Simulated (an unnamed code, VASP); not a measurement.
# WS2 (Tungstenite): VASP beside the unnamed code, part 2 of 2

Wanted: the spread between two codes on one cell, functional and k mesh. The cell is taken from a series of runs on this material, whose earlier steps may have relaxed, scaled, displaced or heated it; both programs get it as it stands.

VASP 6.6.1 and the unnamed code.

So far. Step 3 (unnamed code: single point, PBE): The run ends at a pressure of 1.36 GPa, with forces up to 0.24 eV/Å. Step 6 (unnamed code: single point, PBEsol): The run ends at a pressure of -2.27 GPa, with forces up to 0.15 eV/Å.

### 7. VASP: single point, PBEsol

Level of this step: PBEsol, no spin polarisation; plane waves and PAW (W, S) (VASP).

The same cell, functional and mesh now go to VASP, with its own data sets.

The input, INCAR:

```
SYSTEM = WS2
PREC = Accurate
ENCUT = 600
EDIFF = 1E-06
NELM = 120
ISMEAR = 0
SIGMA = 0.01
LREAL = .FALSE.
ALGO = Normal
GGA = PS
NBANDS = 24
LASPH = .TRUE.
LORBIT = 11
LWAVE = .FALSE.
LCHARG = .FALSE.
ISIF = 2
GGA_COMPAT = .FALSE.
EFERMI = MIDGAP
KPAR = 2
```

The input, POSCAR:

```
WS2
1.0
    3.1800000000      0.0000000000      0.0000000000
   -1.5900000000      2.7539607840      0.0000000000
    0.0000000000      0.0000000000     15.7000000000
W S
2 4
Direct
    0.3333333332      0.6666666668      0.1480891720
    0.6666666666      0.3333333334      0.6480891720
    0.3333333332      0.6666666668      0.5485668790
    0.6666666666      0.3333333334      0.0485668790
    0.3333333332      0.6666666668      0.7476114650
    0.6666666666      0.3333333334      0.2476114650
```

The input, KPOINTS:

```
Automatic mesh
0
Gamma
12 12 2
0 0 0
```

Potentials, in the order of the species: W and S (PBE family, release 64).

Launch:

```
mpirun -np 2 vasp_std
```

Numbers of over 12 decimals in the logs are rounded to 6 here.

Output:

```text
[banner, memory and clock lines left out]
running    2 mpi-ranks, on    1 nodes
[...]
|                                                                             |
|               ----> ADVICE to this user running VASP <----                  |
|                                                                             |
|     You enforced a specific xc type in the INCAR file but a different       |
|     [... a line on the potential file left out ...]
|     I HOPE YOU KNOW WHAT YOU ARE DOING!                                     |
|                                                                             |

 LDA part: xc-table for (Slater+PW92), standard interpolation
 POSCAR, INCAR and KPOINTS ok, starting setup
[...]
entering main loop
       N       E                     dE             d eps       ncg     rms          rms(c)
DAV:   1     0.220713623204E+03    0.22071E+03   -0.16882E+04  1824   0.144E+03
DAV:   2    -0.333870319399E+02   -0.25410E+03   -0.24505E+03  2496   0.289E+02
DAV:   3    -0.529191776908E+02   -0.19532E+02   -0.19392E+02  2520   0.778E+01
DAV:   4    -0.533674731006E+02   -0.44830E+00   -0.44736E+00  2496   0.130E+01
[...]
DAV:  13    -0.505979432748E+02   -0.53834E-04   -0.85612E-05  2368   0.589E-02    0.267E-02
DAV:  14    -0.505979558424E+02   -0.12568E-04   -0.15163E-05  2216   0.215E-02    0.634E-03
DAV:  15    -0.505979567957E+02   -0.95322E-06   -0.28997E-06  2024   0.113E-02
   1 F= -.50597957E+02 E0= -.50597957E+02  d E =0.000000E+00
```

Hardware: 2 MPI ranks of AMD EPYC 9R45 (Zen 5), shared host.

Parts of OUTCAR (step 7):

```text
  Total       -2.7870435     -2.7870435     -1.2517075      0.0000000      0.0000000      0.0000000
  in kB      -32.4765433    -32.4765433    -14.5857550      0.0000000      0.0000000      0.0000000
  external PRESSURE =     -26.5129472 kB  Pullay stress =       0.0000000 kB

 POSITION                                       TOTAL-FORCE (eV/Angst)
 -----------------------------------------------------------------------------------
     -0.00000      1.83597      2.32500         0.000000      0.000000      0.000000
      1.59000      0.91799     10.17500        -0.000000      0.000000      0.000000
     -0.00000      1.83597      8.61250        -0.000000     -0.000000      0.186052
      1.59000      0.91799      0.76250         0.000000      0.000000      0.186052
     -0.00000      1.83597     11.73750        -0.000000     -0.000000     -0.186052
      1.59000      0.91799      3.88750         0.000000     -0.000000     -0.186052
 -----------------------------------------------------------------------------------
    total drift:                                0.000001     -0.000000      0.000016

  FREE ENERGIE OF THE ION-ELECTRON SYSTEM (eV)
  ---------------------------------------------------
  free  energy   TOTEN  =       -50.5979567957 eV

  energy  without entropy=      -50.5979567957  energy(sigma->0) =      -50.59795680

[... 2 parts as in an earlier step ...]

[... 1 further part left out ...]
[key lines of the parts left out:]
E-fermi :   4.0301
```

The run ends at a pressure of -2.65 GPa, with forces up to 0.19 eV/Å.

### 8. Comparison

What differs besides the data sets and the points named for the pairs above, as far as they apply: the data sets hold 80 valence electrons in the unnamed code (on PAW files that the input asks for by source) and 36 in VASP; the unnamed code makes its cores anew for this functional, VASP keeps those of its PBE data sets. Total energies have different zeros and are not compared.

The two programs side by side:

| quantity | unnamed code | VASP | difference |
| --- | --- | --- | --- |
| pressure (GPa) | -2.27 | -2.65 | +0.38 |
| gap on the k mesh (eV) | 1.678 | 1.693 | -0.015 |

Forces (eV/Å; atoms numbered as in POSCAR):

| atom | unnamed code x, y, z | VASP x, y, z |
| --- | --- | --- |
| W1 | 0.000, 0.000, 0.000 | 0.000, 0.000, 0.000 |
| W2 | 0.000, 0.000, 0.000 | 0.000, 0.000, 0.000 |
| S3 | 0.000, 0.000, 0.149 | 0.000, 0.000, 0.186 |
| S4 | 0.000, 0.000, 0.149 | 0.000, 0.000, 0.186 |
| S5 | 0.000, 0.000, -0.149 | 0.000, 0.000, -0.186 |
| S6 | 0.000, 0.000, -0.149 | 0.000, 0.000, -0.186 |

The forces differ by 18 meV/Å r.m.s., which is 20.1 % of the r.m.s. force of 0.088 eV/Å (both taken over all components). A gap on the mesh is an upper bound, since the band edges may lie between its points; neither run holds spin-orbit coupling, which can move the band edges of a compound of W.

### 9. VASP: single point, PBEsol with D3(BJ)

With cell and atoms fixed, the geometry can't cause a difference; cores, projectors, grids and the points listed under the comparison can.

Changes to INCAR since step 7:

```diff
@@ -10,2 +10,3 @@
 GGA = PS
+IVDW = 12
 NBANDS = 24
```

POSCAR is that of step 7.

KPOINTS is that of step 7.

Launch:

```
mpirun -np 2 vasp_std
```

Output:

```text
[banner, memory and clock lines left out]
running    2 mpi-ranks, on    1 nodes
[...]
[... a notice as in an earlier step ...]

 LDA part: xc-table for (Slater+PW92), standard interpolation
 POSCAR, INCAR and KPOINTS ok, starting setup
[...]
entering main loop
       N       E                     dE             d eps       ncg     rms          rms(c)
[... 15 cycles as in an earlier step ...]
   1 F= -.52361932E+02 E0= -.52361932E+02  d E =0.000000E+00
```

Parts of OUTCAR (step 9):

```text
 Edisp (eV)   -1.76397

  Total      -4.57797    -4.57797    -2.80448     0.00000     0.00000     0.00000
  in kB     -53.34569   -53.34569   -32.67972     0.00000     0.00000     0.00000
  external pressure =      -46.46 kB  Pullay stress =        0.00 kB

 POSITION                                       TOTAL-FORCE (eV/Angst)
 -----------------------------------------------------------------------------------
     -0.00000      1.83597      2.32500        -0.000000      0.000000     -0.000000
      1.59000      0.91799     10.17500        -0.000000      0.000000     -0.000000
     -0.00000      1.83597      8.61250        -0.000000      0.000000      0.191009
      1.59000      0.91799      0.76250         0.000000     -0.000000      0.191009
     -0.00000      1.83597     11.73750        -0.000000      0.000000     -0.191009
      1.59000      0.91799      3.88750         0.000000     -0.000000     -0.191009
 -----------------------------------------------------------------------------------
    total drift:                                0.000001     -0.000000      0.000016

  FREE ENERGIE OF THE ION-ELECTRON SYSTEM (eV)
  ---------------------------------------------------
  free  energy   TOTEN  =       -52.3619316285 eV

  energy  without entropy=      -52.3619316285  energy(sigma->0) =      -52.36193163

[... 2 parts as in an earlier step ...]

[... 1 further part left out ...]
[key lines of the parts left out:]
E-fermi :   4.0301
```

The run ends at a pressure of -4.65 GPa, with forces up to 0.19 eV/Å.

### 10. The unnamed code: single point, PBEsol with D3(BJ)

The same cell, functional and mesh now go to the unnamed code, which takes its cutoff from its data sets.

The cell is taken from a series of runs on this material, whose earlier steps may have relaxed, scaled, displaced or heated it; both programs get it as it stands.

The input, input.yaml:

```yaml
crystal:
  lattice:
    - [3.18, 0.0, 0.0]
    - [-1.59, 2.753960784, 0.0]
    - [0.0, 0.0, 15.7]
  atoms:
    - { symbol: W, position: [0.3333333333, 0.6666666667, 0.148089172] }
    - { symbol: W, position: [0.6666666667, 0.3333333333, 0.648089172] }
    - { symbol: S, position: [0.3333333333, 0.6666666667, 0.548566879] }
    - { symbol: S, position: [0.6666666667, 0.3333333333, 0.048566879] }
    - { symbol: S, position: [0.3333333333, 0.6666666667, 0.747611465] }
    - { symbol: S, position: [0.6666666667, 0.3333333333, 0.247611465] }
kpoints:
  mp_grid: { grid: [12, 12, 2] }
hamiltonian:
  xc: pbesol
  pseudopotentials: { kind: paw, source: dft }
  dispersion: d3bj
scf:
  occupations: { method: fixed }
  n_extra_bands: 6
  convergence: { dr2_threshold: 1.0e-09 }
output:
  eigenvalues: true
  forces: true
  stress: true
```

Launch:

```
dft run input.yaml --threads 16 --pin off --max-ram 73728MiB --backend cpu --events-out ev --progress --plain --runs-dir out
```

Output:

```text
[...]
Crystal: 6 atoms, lattice volume = 137.494 Å³
Basis set: ecut = 760 eV, 6497 PW (Γ), exchange–correlation on 64×64×320 points (8 copies of the dense FFT grid, shifted against one another)
Bands: 46, of which v1, the nominal top of the filled ones, is band 40 counted from 1 (39 counted from 0)
Symmetry: 24 space group operations
[...]
k-points: 38 of 288
[...]
k-point 0: bands = [... 36 lower, 6.7765, 6.7765, 8.2456, 8.5236, 11.3041, 11.3041, 11.3044, 11.3044, ... 2 higher]
  k-point 1: bands = [... 36 lower, 6.7762, 6.7762, 8.3961, 8.3961, 11.3042, 11.3042, 11.3042, 11.3042, ... 2 higher]
  k-point 2: bands = [... 36 lower, 6.9467, 7.0850, 8.2088, 8.4365, 11.1615, 11.1849, 11.2120, 11.2700, ... 2 higher]
  k-point 37: bands = [... 36 lower, 6.0767, 6.0767, 8.3982, 8.3982, 10.2012, 10.2012, 11.7511, 11.7511, ... 2 higher]
[key lines of the parts left out:]
SCF converged after 11 iterations
Free energy (F): -39051.282055 eV
Fermi energy:    8.523583 eV
P = ⅓ Tr σ = -4.2687 GPa (-42.687 kbar)
```

Elapsed: 3.1 s, on 16 threads of Arm Neoverse V2, shared host; peak memory 1.8 GiB.

The run ends at a pressure of -4.27 GPa, with forces up to 0.15 eV/Å.

### 11. Differences

What differs besides the data sets and the points named for the pairs above, as far as they apply: the data sets hold 80 valence electrons in the unnamed code (on PAW files that the input asks for by source) and 36 in VASP. Total energies have different zeros and are not compared.

Both answers:

```
              quantity  unnamed  VASP  difference
        pressure (GPa)   -4.27  -4.65       +0.38
gap on the k mesh (eV)   1.678  1.693      -0.015
```

Forces (eV/Å; atoms numbered as in POSCAR):

| atom | unnamed code x, y, z | VASP x, y, z |
| --- | --- | --- |
| W1 | 0.000, 0.000, 0.000 | 0.000, 0.000, 0.000 |
| W2 | 0.000, 0.000, 0.000 | 0.000, 0.000, 0.000 |
| S3 | 0.000, 0.000, 0.154 | 0.000, 0.000, 0.191 |
| S4 | 0.000, 0.000, 0.154 | 0.000, 0.000, 0.191 |
| S5 | 0.000, 0.000, -0.154 | 0.000, 0.000, -0.191 |
| S6 | 0.000, 0.000, -0.154 | 0.000, 0.000, -0.191 |

The forces differ by 18 meV/Å r.m.s., which is 19.6 % of the r.m.s. force of 0.090 eV/Å (both taken over all components). A gap on the mesh is an upper bound, since the band edges may lie between its points; neither run holds spin-orbit coupling, which can move the band edges of a compound of W.

### 12. Results

| Item | Value |
| --- | --- |
| r.m.s. force difference (single point, PBE) | 33 meV/Å |
| difference in pressure (single point, PBE) | 0.59 GPa |
| r.m.s. force difference (single point, PBEsol) | 18 meV/Å |
| r.m.s. force difference (single point, PBEsol with D3(BJ)) | 18 meV/Å |

In words: The r.m.s. force difference is 33 meV/Å (single point, PBE), beyond the 12 meV/Å picked in this series as the mark of a large difference. The data sets hold unlike numbers of valence electrons (80 in the unnamed code and 36 in VASP), so part of the differences may come from the potentials. Single point, PBE, VASP with the data sets W_sv and S and a cutoff of 500 eV: r.m.s. force difference goes from 33 to 3.6 meV/Å; the difference in pressure goes from 0.59 to 0.11 GPa. What causes the difference of the single point, PBEsol pair stays open here. What causes the difference of the single point, PBEsol with D3(BJ) pair stays open here. 5 further pairs of this series are not shown here. Such differences can come from data sets, numerical settings and the points named under the comparisons, not from the functional's error against experiment.

[Lines on the potential files, build, host, timing and source positions are cut from VASP's logs without a mark.]

[Logs are printed without paths, hosts, clocks, repeated set-up lines and the standing remarks that a program may print on its own settings, such as how far it seeks lower states.]

[Hosts, paths, dates, database ids (printed as entryN), source tags and the programs' standing remarks are cut or masked in the printed files.]

[VASP runs that did not converge can be left out without a line of their own.]
